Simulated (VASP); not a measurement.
# HgPt (P4/mmm) in VASP: notebook

Runs on HgPt. Level: PBEsol. Tasks: single point.

Program: VASP 6.6.1. These are calculated values, not measurements. Logs are shortened: lines on timing, memory, paths and dates and some standing lists are left out, and cuts for length are marked.

## Step 1: The cell of the first run

Symmetry: P4/mmm, No. 123, tetragonal system. Conventional cell: a = 2.926 Å, b = 2.926 Å, c = 3.710 Å, α = 90.00°, β = 90.00°, γ = 90.00°. Within 3.8 Å of Hg (site symmetry 4/mmm) lie 8 Pt at 2.78 Å and 6 Hg at 2.93 to 3.71 Å. Pt (site symmetry 4/mmm) has 8 Hg at 2.78 Å and 6 Pt at 2.93 to 3.71 Å within 3.8 Å.

## Step 2: Single point, PBEsol (strain -0.015 along x and y, -0.030 along z)

INCAR reads:

```
  PREC = Accurate
  ENCUT = 570
  EDIFF = 1E-6
  ISMEAR = 0
  SIGMA = 0.15
  LREAL = F
  LASPH = T
  NELM = 120
  ALGO = Normal
  ISIF = 2
  LWAVE = F
  LCHARG = T
  GGA = PS
  LELF = T
  LVHAR = T
  NBANDS = 26
  GGA_COMPAT = F
```

KPOINTS reads:

```
regular mesh
0
Gamma
  16 16 12
```

POSCAR reads:

```
HgPt
1.0
    2.9264350000      0.0000000000      0.0000000000
    0.0000000000      2.9264350000      0.0000000000
    0.0000000000      0.0000000000      3.7102500000
Hg Pt
1 1
Direct
    0.0000000000      0.0000000000      0.0000000000
    0.5000000000      0.5000000000      0.5000000000
```

Potentials or basis: VASP PAW PBE potentials, release 64 (Hg_sv_GW, Pt_sv_GW).

Started as:

```
> cat potpaw_PBE.64/Hg_sv_GW/POTCAR potpaw_PBE.64/Pt_sv_GW/POTCAR > POTCAR
> mpirun -np 1 vasp_std > vasp.out
```

OUTCAR:

```text
PREC = Accurate
   ENCUT = 570
   EDIFF = 1E-6
   ISMEAR = 0
   LREAL = F
   LASPH = T
   NELM = 120
   ISIF = 2
   GGA = PS

 ion  position               nearest neighbor table
   1  0.000  0.000  0.000-   2 2.78   2 2.78   2 2.78   2 2.78   2 2.78   2 2.78   2 2.78   2 2.78

   2  0.500  0.500  0.500-   1 2.78   1 2.78   1 2.78   1 2.78   1 2.78   1 2.78   1 2.78   1 2.78

  LATTYP: Found a simple tetragonal cell.
 ALAT       =     2.9264350000
 C/A-ratio  =     1.2678395386

  Lattice vectors:

 A1 = (   2.9264350000,   0.0000000000,   0.0000000000)
 A2 = (   0.0000000000,   2.9264350000,   0.0000000000)
 A3 = (   0.0000000000,   0.0000000000,   3.7102500000)

Analysis of symmetry for initial positions (statically):
=====================================================================
 Subroutine PRICEL returns:
 Original cell was already a primitive cell.

 Routine SETGRP: Setting up the symmetry group for a
 simple tetragonal supercell.

 Subroutine GETGRP returns: Found 16 space group operations
 (whereof 16 operations were pure point group operations)
 out of a pool of 16 trial point group operations.

The static configuration has the point symmetry D_4h.

Analysis of symmetry for dynamics (positions and initial velocities):
=====================================================================
 Subroutine PRICEL returns:
 Original cell was already a primitive cell.

 Routine SETGRP: Setting up the symmetry group for a
 simple tetragonal supercell.

 Subroutine GETGRP returns: Found 16 space group operations
 (whereof 16 operations were pure point group operations)
 out of a pool of 16 trial point group operations.

The dynamic configuration has the point symmetry D_4h.

 Subroutine INISYM returns: Found 16 space group operations
 (whereof 16 operations are pure point group operations),
 and found     1 'primitive' translations

----------------------------------------------------------------------------------------

                                     Primitive cell

  volume of cell :      31.7747

  direct lattice vectors                    reciprocal lattice vectors
     2.926435000  0.000000000  0.000000000     0.341712698  0.000000000  0.000000000
     0.000000000  2.926435000  0.000000000     0.000000000  0.341712698  0.000000000
     0.000000000  0.000000000  3.710250000     0.000000000  0.000000000  0.269523617

  length of vectors
[... 79 lines left out ...]
   LASPH  =      T    aspherical Exc in radial PAW
   ENCUT  =  570.0 eV  41.89 Ry    6.47 a.u.   5.70  5.70  7.22*2*pi/ulx,y,z
   NELM   =    120;   NELMIN=  2; NELMDL= -5     # of ELM steps
   EDIFF  = 0.1E-05   stopping-criterion for ELM
   LREAL  =      F    real-space projection
   EDIFFG = 0.1E-04   stopping-criterion for IOM
   NSW    =      0    number of steps for IOM
   IBRION =     -1    ionic relax: 0-MD 1-quasi-New 2-CG
   NFREE  =      0    steps in history (QN), initial steepest desc. (CG)
   ISIF   =      2    stress and relaxation
   ISYM   =      2    0-nonsym 1-usesym 2-fastsym
   POTIM  = 0.5000    time-step for ionic-motion
   TEBEG  =    0.0;   TEEND  =   0.0 temperature during run
   PSTRESS=    0.0 pullay stress
   NELECT =      38.0000    total number of electrons
   NUPDOWN=      -1.0000    fix difference up-down
   EMIN   =  10.00;   EMAX   =-10.00  energy-range for DOS
   EFERMI =   0.00;   METHOD = LEGACY
   ISMEAR =     0;   SIGMA  =   0.15  broadening in eV -4-tet -1-fermi 0-gaus
   EFERMI_NEDOS =   21; number of points for ismear=-14 and -15
   IALGO  =     38    algorithm
   IMIX   =      4    mixing-type and parameters
     AMIX     =   0.40;   BMIX     =  1.00
     AMIX_MAG =   1.60;   BMIX_MAG =  1.00
  volume/ion in A,a.u.               =      15.89       107.21
  Fermi-wavevector in a.u.,A,eV,Ry     =   1.737704  3.283784 41.084343  3.019614
  Thomas-Fermi vector in A             =   2.810876
   LORBIT       =      0    0 simple, 1 ext, 2 COOP (PROOUT), +10 PAW based schemes
   GGA     = PS    functional components
   LHFCALC =     F    Hartree Fock is set to
   AEXX    =    0.0000 exact exchange contribution
   IVDW    =     0    specifies the selected vdW correction
   LEPSILON=     F    determine dielectric tensor
   LRPA    =     F    only Hartree local field effects (RPA)
 non-spin polarized calculation
 Gauss-broadening in eV      SIGMA  =   0.15
  energy-cutoff  :      570.00
  volume of cell :       31.77
 maximum number of plane-waves:       998
 NGX is ok and might be reduce to    24
   NGX = 11   NGY = 11   NGZ = 15

 number of electron      38.0000011 magnetization

 Free energy of the ion-electron system (eV)
  ---------------------------------------------------
  ext. energy  EPLUGINS =         0.00000000
  ---------------------------------------------------
  free energy    TOTEN  =        -7.46494439 eV

  energy without entropy =       -7.45950769  energy(sigma->0) =       -7.46222604

 E-fermi :  10.4494     XC(G=0): -13.9709

 val. band max:       10.4244667736   @ k =   0.3125   0.1875   0.5000
 cond. band min:      10.4620061898   @ k =   0.5000   0.4375   0.0833
 fundamental gap:      0.0375394162
 Fermi energy:        10.4494033045

 k-point     1 :       0.0000    0.0000    0.0000
  band No.  band energies     occupation
      1    -105.1950      2.00000
      2     -87.9237      2.00000
      3     -53.4855      2.00000
      4     -53.4808      2.00000
      5     -53.4808      2.00000
      6     -42.0946      2.00000
[... 685 lines left out ...]
     25      23.3748      0.00000
     26      24.3665      0.00000

 [... further k-points ...]

------------------------ aborting loop because EDIFF is reached ----------------------------------------

  FORCE on cell =-STRESS in cart. coord.  units (eV):
  Direction    XX          YY          ZZ          XY          YZ          ZX
  --------------------------------------------------------------------------------------
  -------------------------------------------------------------------------------------
  Total        3.1039204      3.1039204      3.4993858      0.0000000     -0.0000000      0.0000000
  in kB      156.5093237    156.5093237    176.4499200      0.0000000     -0.0000000      0.0000000
  external PRESSURE =     163.1561892 kB  Pullay stress =       0.0000000 kB

 VOLUME and BASIS-vectors are now :
 -----------------------------------------------------------------------------
  energy-cutoff  :      570.00
  volume of cell :       31.77
      direct lattice vectors                 reciprocal lattice vectors
     2.926435000  0.000000000  0.000000000     0.341712698  0.000000000  0.000000000
     0.000000000  2.926435000  0.000000000     0.000000000  0.341712698  0.000000000
     0.000000000  0.000000000  3.710250000     0.000000000  0.000000000  0.269523617

 POSITION                                       TOTAL-FORCE (eV/Angst)
 -----------------------------------------------------------------------------------
      0.00000      0.00000      0.00000         0.000000      0.000000      0.000000
      1.46322      1.46322      1.85512         0.000000      0.000000      0.000000
 -----------------------------------------------------------------------------------
    total drift:                                0.000000      0.000000     -0.000000

  FREE ENERGIE OF THE ION-ELECTRON SYSTEM (eV)
  ---------------------------------------------------
  free  energy   TOTEN  =        -7.4649443893 eV

  energy  without entropy=       -7.4595076874  energy(sigma->0) =       -7.46222604
```

Run time: 4.5 min. Hardware: 1 thread of AMD EPYC 7R43 (Zen 3), shared host; peak memory 0.41 GiB.

What came out:

```
Free energy            : -7.4649 eV
Pressure               : 16.3 GPa
Band gap on the k mesh : zero (bands 19 and 20 overlap by 4.10 eV)
```

Caveat: the cell differs from its parent crystal (strain -0.015 along x and y, -0.030 along z); the cell stands under pressure; the PAW data sets were made with another functional, which shifts forces and pressure a little; spin-orbit coupling is left out, which moves the levels of the heavy elements.

## Step 3: Single point, PBEsol (strain +0.000 along x and y, -0.015 along z)

INCAR reads:

```
SYSTEM = HgPt
PREC = Accurate
ENCUT = 570
EDIFF = 1E-6
ISMEAR = 0
SIGMA = 0.15
LREAL = .FALSE.
LASPH = .TRUE.
NELM = 120
ALGO = Normal
ISIF = 2
LWAVE = .FALSE.
LCHARG = .FALSE.
GGA = PS
NBANDS = 26
GGA_COMPAT = .FALSE.
```

KPOINTS reads:

```
regular mesh
0
G
  16 16 12
  0 0 0
```

POSCAR reads:

```
HgPt
1.0
    2.9710000000      0.0000000000      0.0000000000
    0.0000000000      2.9710000000      0.0000000000
    0.0000000000      0.0000000000      3.7676250000
Hg Pt
1 1
Direct
    0.0000000000      0.0000000000      0.0000000000
    0.5000000000      0.5000000000      0.5000000000
```

Potentials or basis: VASP PAW PBE potentials, release 64 (Hg_sv_GW, Pt_sv_GW).

Started as:

```
> cat potpaw_PBE.64/Hg_sv_GW/POTCAR potpaw_PBE.64/Pt_sv_GW/POTCAR > POTCAR
> mpirun -np 1 vasp_std > vasp.out
```

OUTCAR:

```text
SYSTEM = HgPt
   PREC = Accurate
   ENCUT = 570
   EDIFF = 1E-6
   ISMEAR = 0
   LREAL = .FALSE.
   LASPH = .TRUE.
   NELM = 120
   ISIF = 2
   GGA = PS

 ion  position               nearest neighbor table
   1  0.000  0.000  0.000-   2 2.82   2 2.82   2 2.82   2 2.82   2 2.82   2 2.82   2 2.82   2 2.82

   2  0.500  0.500  0.500-   1 2.82   1 2.82   1 2.82   1 2.82   1 2.82   1 2.82   1 2.82   1 2.82

  LATTYP: Found a simple tetragonal cell.
 ALAT       =     2.9710000000
 C/A-ratio  =     1.2681336250

  Lattice vectors:

 A1 = (   2.9710000000,   0.0000000000,   0.0000000000)
 A2 = (   0.0000000000,   2.9710000000,   0.0000000000)
 A3 = (   0.0000000000,   0.0000000000,   3.7676250000)

Analysis of symmetry for initial positions (statically):
=====================================================================
 Subroutine PRICEL returns:
 Original cell was already a primitive cell.

 Routine SETGRP: Setting up the symmetry group for a
 simple tetragonal supercell.

 Subroutine GETGRP returns: Found 16 space group operations
 (whereof 16 operations were pure point group operations)
 out of a pool of 16 trial point group operations.

The static configuration has the point symmetry D_4h.

Analysis of symmetry for dynamics (positions and initial velocities):
=====================================================================
 Subroutine PRICEL returns:
 Original cell was already a primitive cell.

 Routine SETGRP: Setting up the symmetry group for a
 simple tetragonal supercell.

 Subroutine GETGRP returns: Found 16 space group operations
 (whereof 16 operations were pure point group operations)
 out of a pool of 16 trial point group operations.

The dynamic configuration has the point symmetry D_4h.

 Subroutine INISYM returns: Found 16 space group operations
 (whereof 16 operations are pure point group operations),
 and found     1 'primitive' translations

----------------------------------------------------------------------------------------
[... 110 lines left out ...]
   IALGO  =     38    algorithm
   IMIX   =      4    mixing-type and parameters
     AMIX     =   0.40;   BMIX     =  1.00
     AMIX_MAG =   1.60;   BMIX_MAG =  1.00
  volume/ion in A,a.u.               =      16.63       112.21
  Fermi-wavevector in a.u.,A,eV,Ry     =   1.711506  3.234277 39.854894  2.929252
  Thomas-Fermi vector in A             =   2.789607
   LORBIT       =      0    0 simple, 1 ext, 2 COOP (PROOUT), +10 PAW based schemes
   GGA     = PS    functional components
   LHFCALC =     F    Hartree Fock is set to
   AEXX    =    0.0000 exact exchange contribution
   IVDW    =     0    specifies the selected vdW correction
   LEPSILON=     F    determine dielectric tensor
   LRPA    =     F    only Hartree local field effects (RPA)
 non-spin polarized calculation
 Gauss-broadening in eV      SIGMA  =   0.15
  energy-cutoff  :      570.00
  volume of cell :       33.26
 maximum number of plane-waves:      1048
 NGX is ok and might be reduce to    24
   NGX = 11   NGY = 11   NGZ = 15

 number of electron      38.0000004 magnetization

 Free energy of the ion-electron system (eV)
  ---------------------------------------------------
  ext. energy  EPLUGINS =         0.00000000
  ---------------------------------------------------
  free energy    TOTEN  =        -7.57136464 eV

  energy without entropy =       -7.56547616  energy(sigma->0) =       -7.56842040

 E-fermi :   9.6583     XC(G=0): -13.6736

 val. band max:        9.6546046741   @ k =   0.4375   0.1250   0.5000
 cond. band min:       9.6824946576   @ k =   0.3750   0.3125   0.3333
 fundamental gap:      0.0278899835
 Fermi energy:         9.6583223637

 k-point     1 :       0.0000    0.0000    0.0000
  band No.  band energies     occupation
      1    -105.7979      2.00000
      2     -88.5613      2.00000
      3     -54.0823      2.00000
      4     -54.0823      2.00000
      5     -54.0811      2.00000
      6     -42.7172      2.00000
[... 685 lines left out ...]
     25      22.2412      0.00000
     26      23.2527      0.00000

 [... further k-points ...]

------------------------ aborting loop because EDIFF is reached ----------------------------------------

  FORCE on cell =-STRESS in cart. coord.  units (eV):
  Direction    XX          YY          ZZ          XY          YZ          ZX
  --------------------------------------------------------------------------------------
  -------------------------------------------------------------------------------------
  Total        1.0039301      1.0039301      1.3654418      0.0000000      0.0000000      0.0000000
  in kB       48.3660999     48.3660999     65.7825627      0.0000000      0.0000000      0.0000000
  external PRESSURE =      54.1715875 kB  Pullay stress =       0.0000000 kB

 VOLUME and BASIS-vectors are now :
 -----------------------------------------------------------------------------
  energy-cutoff  :      570.00
  volume of cell :       33.26
      direct lattice vectors                 reciprocal lattice vectors
     2.971000000  0.000000000  0.000000000     0.336587008  0.000000000  0.000000000
     0.000000000  2.971000000  0.000000000     0.000000000  0.336587008  0.000000000
     0.000000000  0.000000000  3.767625000     0.000000000  0.000000000  0.265419196

 POSITION                                       TOTAL-FORCE (eV/Angst)
 -----------------------------------------------------------------------------------
      0.00000      0.00000      0.00000         0.000000      0.000000      0.000000
      1.48550      1.48550      1.88381         0.000000      0.000000      0.000000
 -----------------------------------------------------------------------------------
    total drift:                                0.000000      0.000000     -0.000000

  FREE ENERGIE OF THE ION-ELECTRON SYSTEM (eV)
  ---------------------------------------------------
  free  energy   TOTEN  =        -7.5713646410 eV

  energy  without entropy=       -7.5654761571  energy(sigma->0) =       -7.56842040
```

stdout:

```text
POSCAR found type information on POSCAR HgPt
 POSCAR found :  2 types and       2 ions
 scaLAPACK will be used
 -----------------------------------------------------------------------------
|                                                                             |
|                                                                             |
|     You enforced a specific xc type in the INCAR file but a different       |
|     I HOPE YOU KNOW WHAT YOU ARE DOING!                                     |
|                                                                             |
 -----------------------------------------------------------------------------

 LDA part: xc-table for (Slater+PW92), standard interpolation
 POSCAR, INCAR and KPOINTS ok, starting setup
 FFT: planning ... GRIDC
 FFT: planning ... GRID_SOFT
 FFT: planning ... GRID
 WAVECAR not read
 entering main loop
```

Wall time 1.7 min (1 thread of Intel Xeon 6975P-C (Granite Rapids), shared host); peak memory 0.47 GiB.

What came out:

```
Free energy            : -7.5714 eV
Pressure               : 5.4 GPa
Band gap on the k mesh : zero (bands 19 and 20 overlap by 3.97 eV)
```

Caveat: the cell differs from its parent crystal (strain +0.000 along x and y, -0.015 along z); the cell stands under pressure; the PAW data sets were made with another functional, which shifts forces and pressure a little; spin-orbit coupling is left out, which moves the levels of the heavy elements.

(Continued in part 2 of 2.)

The gap in the log of VASP goes by the Fermi energy; the results here count the filled bands.